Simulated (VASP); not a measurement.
# TlBr (P4/mmm) in VASP: further runs, part 2 of 2

VASP 6.6.1.

**4. Single point, PBEsol (uniaxial strain)**

Input file INCAR:

```
PREC     = Accurate       # precision mode
ENCUT    = 520            # plane-wave cutoff, eV
EDIFF    = 1E-6           # SCF threshold, eV
ISMEAR   = 0              # smearing method
SIGMA    = 0.01           # smearing width, eV
LREAL    = False          # projectors in reciprocal space
LASPH    = True           # aspherical terms in the spheres
NELM     = 80             # most SCF steps
ALGO     = Normal         # electronic algorithm
ISIF     = 2              # what is computed and relaxed
LWAVE    = False          # write WAVECAR
LCHARG   = False          # write CHGCAR
GGA      = PS             # functional
NBANDS   = 17             # bands
```

Input file KPOINTS:

```
Automatic mesh
0
Gamma
  6 6 6
```

Input file POSCAR:

```
TlBr
1.0
    3.9800000000      0.0000000000      0.0000000000
    0.0000000000      3.9800000000      0.0000000000
    0.0000000000      0.0000000000      4.0596000000
Tl Br
1 1
Direct
    0.0000000000      0.0000000000      0.0000000000
    0.5000000000      0.5000000000      0.5000000000
```

Potentials or basis: VASP PAW PBE potentials, release 64 (Tl_d, Br).

On the command line:

```sh
$ cat potpaw_PBE.64/Tl_d/POTCAR potpaw_PBE.64/Br/POTCAR > POTCAR
$ mpirun -np 1 vasp_std > vasp.out
```

OUTCAR:

```text
PREC = Accurate
   ENCUT = 520
   EDIFF = 1E-6
   ISMEAR = 0
   LREAL = False
   LASPH = True
   NELM = 80
   ISIF = 2
   GGA = PS

 ion  position               nearest neighbor table
   1  0.000  0.000  0.000-
   2  0.500  0.500  0.500-

  LATTYP: Found a simple tetragonal cell.
 ALAT       =     3.9800000000
 C/A-ratio  =     1.0200000000

  Lattice vectors:

 A1 = (   3.9800000000,   0.0000000000,   0.0000000000)
 A2 = (   0.0000000000,   3.9800000000,   0.0000000000)
[... 664 lines left out ...]
 [... further k-points ...]

------------------------ aborting loop because EDIFF is reached ----------------------------------------

  FORCE on cell =-STRESS in cart. coord.  units (eV):
  Direction    XX          YY          ZZ          XY          YZ          ZX
  --------------------------------------------------------------------------------------
  -------------------------------------------------------------------------------------
  Total       -0.5751269     -0.5751269     -0.7652245      0.0000000      0.0000000      0.0000000
  in kB      -14.3292955    -14.3292955    -19.0655817      0.0000000      0.0000000      0.0000000
  external PRESSURE =     -15.9080575 kB  Pullay stress =       0.0000000 kB

 VOLUME and BASIS-vectors are now :
 -----------------------------------------------------------------------------
  energy-cutoff  :      520.00
  volume of cell :       64.31
      direct lattice vectors                 reciprocal lattice vectors
     3.980000000  0.000000000  0.000000000     0.251256281  0.000000000  0.000000000
     0.000000000  3.980000000  0.000000000     0.000000000  0.251256281  0.000000000
     0.000000000  0.000000000  4.059600000     0.000000000  0.000000000  0.246329688

 POSITION                                       TOTAL-FORCE (eV/Angst)
 -----------------------------------------------------------------------------------
      0.00000      0.00000      0.00000         0.000000      0.000000      0.000000
      1.99000      1.99000      2.02980         0.000000      0.000000      0.000000
 -----------------------------------------------------------------------------------
    total drift:                                0.000000     -0.000000     -0.000000

  FREE ENERGIE OF THE ION-ELECTRON SYSTEM (eV)
  ---------------------------------------------------
  free  energy   TOTEN  =        -6.0075568113 eV

  energy  without entropy=       -6.0075568113  energy(sigma->0) =       -6.00755681
```

OSZICAR:

```text
N       E                     dE             d eps       ncg     rms          rms(c)
DAV:   1     0.982911198391E+02    0.98291E+02   -0.97903E+03  1392   0.103E+03
DAV:   2    -0.236583123432E+01   -0.10066E+03   -0.96902E+02  1684   0.224E+02
DAV:   3    -0.623589279009E+01   -0.38701E+01   -0.38590E+01  1566   0.378E+01
DAV:   4    -0.625796453176E+01   -0.22072E-01   -0.22070E-01  1761   0.342E+00
DAV:   5    -0.625817024375E+01   -0.20571E-03   -0.20571E-03  1621   0.320E-01    0.272E+00
DAV:   6    -0.603239853961E+01    0.22577E+00   -0.35112E-01  1435   0.300E+00    0.152E+00
DAV:   7    -0.600849607100E+01    0.23902E-01   -0.10359E-01  1497   0.142E+00    0.827E-01
DAV:   8    -0.600779313004E+01    0.70294E-03   -0.14918E-02  1539   0.769E-01    0.185E-01
DAV:   9    -0.600747561259E+01    0.31752E-03   -0.13669E-03  1474   0.192E-01    0.722E-02
DAV:  10    -0.600756147119E+01   -0.85859E-04   -0.20378E-04  1479   0.726E-02    0.289E-02
DAV:  11    -0.600755649005E+01    0.49811E-05   -0.16894E-05  1655   0.242E-02    0.821E-03
DAV:  12    -0.600755681134E+01   -0.32129E-06   -0.12269E-06  1358   0.661E-03
   1 F= -.60075568E+01 E0= -.60075568E+01  d E =-.217105E-33
```

It took 57 s on 1 thread of Intel Xeon 8259CL, shared host; peak memory 0.2 GiB.

What came out:

| Quantity | Value |
| --- | --- |
| Free energy | -6.0076 eV |
| Pressure | -1.6 GPa |
| Band gap on the k mesh | 1.71 eV (least direct gap 1.77 eV) |

Levels at points of the mesh, in eV from the valence-band top:
| k point | band 6 | band 7 | band 8 | band 9 | band 10 | band 11 | band 12 | band 13 | band 14 | band 15 |
| --- | --- | --- | --- | --- | --- | --- | --- | --- | --- | --- |
| (0.00, 0.00, 0.00) | -9.88 | -4.70 | -1.36 | -1.21 | -1.21 | 6.82 | 6.96 | 6.97 | 7.13 | 7.13 |
| (0.50, 0.00, 0.00) | -9.88 | -5.48 | -0.84 | -0.72 | -0.06 | 1.71 | 5.49 | 5.81 | 7.91 | 10.18 |
| (0.50, 0.50, 0.00) | -9.83 | -3.72 | -2.86 | -2.86 | -0.74 | 4.66 | 4.66 | 7.11 | 7.44 | 9.95 |
| (0.00, 0.00, 0.50) | -9.88 | -5.57 | -0.75 | -0.75 | 0.00 | 1.83 | 5.71 | 5.71 | 7.93 | 10.22 |
| (0.50, 0.00, 0.50) | -9.83 | -3.82 | -2.89 | -2.87 | -0.65 | 4.70 | 4.88 | 7.32 | 7.56 | 10.22 |
| (0.50, 0.50, 0.50) | -9.83 | -2.82 | -1.89 | -1.89 | -1.84 | 2.04 | 2.04 | 2.16 | 12.29 | 12.63 |

Caveat: the cell differs from its parent crystal (uniaxial strain); the PAW data sets were made with another functional, which shifts forces and pressure a little; spin-orbit coupling is left out, which moves the levels of the heavy elements. A k mesh can miss the band edges.

**5. Overview**

```csv
cell,gap on the mesh (eV),pressure (GPa)
"a = 3.980, b = 3.980, c = 3.900 Å, 2 atoms",1.58,-0.8
"a = 3.980, b = 3.980, c = 4.020 Å, 2 atoms",1.72,-1.4
"a = 3.980, b = 3.980, c = 4.060 Å, 2 atoms",1.71,-1.6
```

Alike in all rows: task single point; level PBEsol; potentials or basis VASP PAW PBE potentials, release 64 (Tl_d, Br); no spin polarisation; k mesh 6 × 6 × 6; cutoff (eV) 520; smearing gaussian 0.01 eV.

Caveats: the PAW data sets were made with another functional, which shifts forces and pressure a little; spin-orbit coupling is left out, which moves the levels of the heavy elements.

Total energies depend on the potentials used, so only differences within one code and one set of settings carry meaning.
